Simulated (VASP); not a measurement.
# Si (P6_3/mmc) in VASP: notebook, part 2 of 2

VASP 6.6.1.

## (3) Single point, r2SCAN (biaxial strain in the a-b plane: +1.5 %)

The input, POSCAR:

```
Si
1.0
    3.8893869830      0.0000000000      0.0000000000
   -1.9446934915      3.3683079324      0.0000000000
    0.0000000000      0.0000000000      6.2847435571
Si
4
Direct
    0.3333333333      0.6666666667      0.0630908785
    0.6666666667      0.3333333333      0.5630908785
    0.3333333333      0.6666666667      0.4369091215
    0.6666666667      0.3333333333      0.9369091215
```

The input, INCAR.step1:

```
PREC     = Accurate       # precision mode
ENCUT    = 520            # plane-wave cutoff, eV
ISMEAR   = 0              # smearing method
SIGMA    = 0.02           # smearing width, eV
LREAL    = F              # projectors in reciprocal space
LASPH    = T              # aspherical terms in the spheres
NELM     = 80             # most SCF steps
NBANDS   = 16             # bands
GGA      = PE             # functional
ALGO     = Normal         # electronic algorithm
EDIFF    = 1E-4           # SCF threshold, eV
LWAVE    = T              # write WAVECAR
LCHARG   = F              # write CHGCAR
```

The input, INCAR.step2:

```
PREC     = Accurate       # precision mode
ENCUT    = 520            # plane-wave cutoff, eV
EDIFF    = 1E-6           # SCF threshold, eV
ISMEAR   = 0              # smearing method
SIGMA    = 0.02           # smearing width, eV
LREAL    = F              # projectors in reciprocal space
LASPH    = T              # aspherical terms in the spheres
NELM     = 80             # most SCF steps
ALGO     = Normal         # electronic algorithm
ISIF     = 2              # what is computed and relaxed
LWAVE    = F              # write WAVECAR
LCHARG   = F              # write CHGCAR
METAGGA  = R2SCAN         # meta-GGA
LMIXTAU  = T            
NBANDS   = 16             # bands
ISTART   = 1
```

The input, KPOINTS:

```
regular mesh
0
Gamma
  12 12 4
```

Potentials or basis: VASP PAW PBE potentials, release 64 (Si).

Started as:

```bash
cat potpaw_PBE.64/Si/POTCAR > POTCAR
cp INCAR.step1 INCAR
mpirun -np 1 vasp_std > vasp.out
cp INCAR.step2 INCAR
mpirun -np 1 vasp_std > vasp.out
```

OUTCAR:

```text
PREC = Accurate
   ENCUT = 520
   EDIFF = 1E-6
   ISMEAR = 0
   LREAL = F
   LASPH = T
   NELM = 80
   ISIF = 2
   METAGGA = R2SCAN
   ISTART = 1

 ion  position               nearest neighbor table
   1  0.333  0.667  0.063-   3 2.35   4 2.38   4 2.38   4 2.38
   2  0.667  0.333  0.563-   4 2.35   3 2.38   3 2.38   3 2.38
   3  0.333  0.667  0.437-   1 2.35   2 2.38   2 2.38   2 2.38
   4  0.667  0.333  0.937-   2 2.35   1 2.38   1 2.38   1 2.38

  LATTYP: Found a hexagonal cell.
 ALAT       =     3.8893869830
 C/A-ratio  =     1.6158699519

  Lattice vectors:

 A1 = (   3.8893869830,   0.0000000000,   0.0000000000)
 A2 = (  -1.9446934915,   3.3683079324,   0.0000000000)
 A3 = (   0.0000000000,   0.0000000000,   6.2847435571)

Analysis of symmetry for initial positions (statically):
=====================================================================
 Subroutine PRICEL returns:
 Original cell was already a primitive cell.

 Routine SETGRP: Setting up the symmetry group for a
 hexagonal supercell.

 Subroutine GETGRP returns: Found 24 space group operations
[... 174 lines left out ...]
 val. band max:        5.7290209433   @ k =   0.0000   0.0000   0.0000
 cond. band min:       6.2797662503   @ k =   0.5000   0.0000   0.0000
 fundamental gap:      0.5507453070
 Fermi energy:         5.8443209466

 k-point     1 :       0.0000    0.0000    0.0000
  band No.  band energies     occupation
      1      -6.8878      2.00000
      2      -4.3783      2.00000
      3      -1.7378      2.00000
      4       4.0231      2.00000
      5       4.0231      2.00000
      6       5.3792      2.00000
[... 433 lines left out ...]
      3      -1.2969      2.00000
      4       0.6024      2.00000
      5       1.3853      2.00000
      6       2.9388      2.00000
[... 8 lines left out ...]
     15      13.0457      0.00000
     16      13.2915      0.00000

 [... further k-points ...]

------------------------ aborting loop because EDIFF is reached ----------------------------------------

  FORCE on cell =-STRESS in cart. coord.  units (eV):
  Direction    XX          YY          ZZ          XY          YZ          ZX
  --------------------------------------------------------------------------------------
  -------------------------------------------------------------------------------------
  Total       -1.9805638     -1.9805638      0.8090165      0.0000000      0.0000000     -0.0000000
  in kB      -38.5406394    -38.5406394     15.7429983      0.0000000      0.0000000     -0.0000000
  external PRESSURE =     -20.4460935 kB  Pullay stress =       0.0000000 kB

 VOLUME and BASIS-vectors are now :
 -----------------------------------------------------------------------------
  energy-cutoff  :      520.00
  volume of cell :       82.33
      direct lattice vectors                 reciprocal lattice vectors
     3.889386983  0.000000000  0.000000000     0.257109926  0.148442485  0.000000000
    -1.944693492  3.368307932  0.000000000     0.000000000  0.296884970  0.000000000
     0.000000000  0.000000000  6.284743557     0.000000000  0.000000000  0.159115482

 POSITION                                       TOTAL-FORCE (eV/Angst)
 -----------------------------------------------------------------------------------
     -0.00000      2.24554      0.39651         0.000000      0.000000     -0.255891
      1.94469      1.12277      3.53888        -0.000000     -0.000000     -0.255891
     -0.00000      2.24554      2.74586         0.000000      0.000000      0.255891
      1.94469      1.12277      5.88823        -0.000000     -0.000000      0.255891
 -----------------------------------------------------------------------------------
    total drift:                               -0.000000      0.000000     -0.000000

  FREE ENERGIE OF THE ION-ELECTRON SYSTEM (eV)
  ---------------------------------------------------
  free  energy   TOTEN  =       -35.0151427144 eV

  energy  without entropy=      -35.0151427144  energy(sigma->0) =      -35.01514271
```

OUTCAR.step1:

```text
PREC = Accurate
   ENCUT = 520
   ISMEAR = 0
   LREAL = F
[... 688 lines left out ...]
     -0.00000      2.24554      0.39651         0.000000      0.000000     -0.265929
      1.94469      1.12277      3.53888        -0.000000     -0.000000     -0.265929
     -0.00000      2.24554      2.74586         0.000000      0.000000      0.265929
      1.94469      1.12277      5.88823        -0.000000     -0.000000      0.265929
 -----------------------------------------------------------------------------------
    total drift:                               -0.000000      0.000000     -0.000000

  FREE ENERGIE OF THE ION-ELECTRON SYSTEM (eV)
  ---------------------------------------------------
  free  energy   TOTEN  =       -21.6356025135 eV

  energy  without entropy=      -21.6356025135  energy(sigma->0) =      -21.63560251
```

OSZICAR.step1:

```text
N       E                     dE             d eps       ncg     rms          rms(c)
DAV:   1     0.260020806243E+02    0.26002E+02   -0.59000E+03  1824   0.814E+02
DAV:   2    -0.200692740802E+02   -0.46071E+02   -0.41555E+02  2512   0.121E+02
DAV:   3    -0.219484413825E+02   -0.18792E+01   -0.18645E+01  2400   0.226E+01
DAV:   4    -0.219705438206E+02   -0.22102E-01   -0.22096E-01  2344   0.318E+00
DAV:   5    -0.219709440867E+02   -0.40027E-03   -0.40026E-03  2416   0.402E-01    0.666E+00
DAV:   6    -0.217407712887E+02    0.23017E+00   -0.91169E-02  2152   0.142E+00    0.405E+00
DAV:   7    -0.216324501607E+02    0.10832E+00   -0.19607E-01  2176   0.218E+00    0.226E-01
DAV:   8    -0.216349357838E+02   -0.24856E-02   -0.13702E-02  2216   0.580E-01    0.105E-01
DAV:   9    -0.216354837543E+02   -0.54797E-03   -0.68113E-04  2384   0.148E-01    0.803E-02
DAV:  10    -0.216356005896E+02   -0.11684E-03   -0.13096E-04  1944   0.575E-02    0.114E-02
DAV:  11    -0.216356025135E+02   -0.19239E-05   -0.53509E-06  1088   0.138E-02
   1 F= -.21635603E+02 E0= -.21635603E+02  d E =-.809407E-18
```

Wall time 3 min (1 thread of Intel Xeon Platinum 8259CL at 2.50GHz (Skylake/Cascade Lake), shared host); peak memory 0.22 GiB.

What came out:

* Free energy: -35.0151 eV
* Pressure: -2.0 GPa
* Largest force: 0.256 eV/Å
* Band gap on the k mesh: 0.55 eV (least direct gap 1.04 eV)

Forces in eV/Å, atoms in the order of the input:
```
Si   0.000  0.000 -0.256
Si   0.000  0.000 -0.256
Si   0.000  0.000  0.256
Si   0.000  0.000  0.256
```

Stress tensor (GPa, compression positive):
```
-3.85  0.00  0.00
 0.00 -3.85  0.00
 0.00  0.00  1.57
```

Caveat: the cell differs from its parent crystal (biaxial strain in the a-b plane: +1.5 %); the stress differs along the axes, from -4 to 2 GPa; semilocal functionals underestimate gaps, and a narrow one can read as zero; the PAW data sets were made with another functional, which shifts forces and pressure a little. A k mesh can miss the band edges.

## (4) Single point, r2SCAN (biaxial strain in the a-b plane: +1.5 %, then relaxed in part)

The input, POSCAR:

```
Si
1.0
    3.8893869830      0.0000000000      0.0000000000
   -1.9446934915      3.3683079324      0.0000000000
    0.0000000000      0.0000000000      6.3132754505
Si
4
Direct
    0.3333333333      0.6666666667      0.0618851665
    0.6666666667      0.3333333333      0.5618851665
    0.3333333333      0.6666666667      0.4381148335
    0.6666666667      0.3333333333      0.9381148335
```

The input, INCAR.step1:

```
PREC = Accurate ; ENCUT = 520
ISMEAR = 0 ; SIGMA = 0.02
LREAL = False ; LASPH = True
NELM = 100 ; NBANDS = 16
GGA = PE ; ALGO = Normal
EDIFF = 1E-4 ; LWAVE = True
LCHARG = False
```

The input, INCAR.step2:

```
PREC = Accurate ; ENCUT = 520
EDIFF = 1E-7 ; ISMEAR = 0
SIGMA = 0.02 ; LREAL = False
LASPH = True ; NELM = 100
ALGO = Normal ; ISIF = 2
LWAVE = False ; LCHARG = False
METAGGA = R2SCAN ; LMIXTAU = True
NBANDS = 16 ; ISTART = 1
```

KPOINTS is that of step 3.

Started as:

```bash
cat potpaw_PBE.64/Si/POTCAR > POTCAR
cp INCAR.step1 INCAR
mpirun -np 1 vasp_std > vasp.out
cp INCAR.step2 INCAR
mpirun -np 1 vasp_std > vasp.out
```

Run time: 3.4 min. Hardware: 1 thread of Intel Xeon Platinum 8259CL at 2.50GHz (Skylake/Cascade Lake), shared host; peak memory 0.23 GiB.

It converged, with:

```
Free energy            : -35.0205 eV
Pressure               : -2.5 GPa
Band gap on the k mesh : 0.61 eV (least direct gap 1.10 eV)
```

Stress tensor (GPa, compression positive):
```
-3.62  0.00  0.00
 0.00 -3.62  0.00
 0.00  0.00 -0.21
```

Levels at points of the mesh, in eV from the valence-band top:
```tsv
k point	band 5	band 6	band 7	band 8	band 9	band 10	band 11	band 12
(0.00, 0.00, 0.00)	-1.64	-0.22	0.00	0.00	1.10	2.13	2.13	2.86
(0.50, 0.00, 0.00)	-4.70	-3.19	-2.95	-1.45	0.61	2.65	3.38	3.41
(0.00, 0.00, 0.50)	-1.01	-1.01	-1.01	-1.01	1.93	1.93	3.18	3.18
(0.50, 0.00, 0.50)	-2.51	-2.51	-2.40	-2.40	1.20	1.20	2.04	2.04
```

Caveat: the cell differs from its parent crystal (biaxial strain in the a-b plane: +1.5 %, then relaxed in part); semilocal functionals underestimate gaps, and a narrow one can read as zero; the PAW data sets were made with another functional, which shifts forces and pressure a little. A k mesh can miss the band edges.

## (5) Summary

```tsv
cell	gap on the mesh (eV)	pressure (GPa)	largest force (eV/Å)
a = 3.774, b = 3.774, c = 6.399 Å, angles 90.0, 90.0, 120.0°, 4 atoms, atomic positions A	0.68	2.0	0.26
a = 3.889, b = 3.889, c = 6.285 Å, angles 90.0, 90.0, 120.0°, 4 atoms, atomic positions A	0.55	-2.0	0.26
a = 3.889, b = 3.889, c = 6.313 Å, angles 90.0, 90.0, 120.0°, 4 atoms, atomic positions B	0.61	-2.5	-
```

Alike in all rows: task single point; level r2SCAN; potentials or basis VASP PAW PBE potentials, release 64 (Si); no spin polarisation; k mesh 12 × 12 × 4; cutoff (eV) 520; smearing gaussian 0.02 eV.

Caveats: semilocal functionals underestimate gaps, and a narrow one can read as zero; the PAW data sets were made with another functional, which shifts forces and pressure a little; the stress differs along the axes, from -2 to 4 GPa (at least some runs); the stress differs along the axes, from -4 to 2 GPa (at least some runs).

Absolute energies hang on the potentials; compare differences alone.
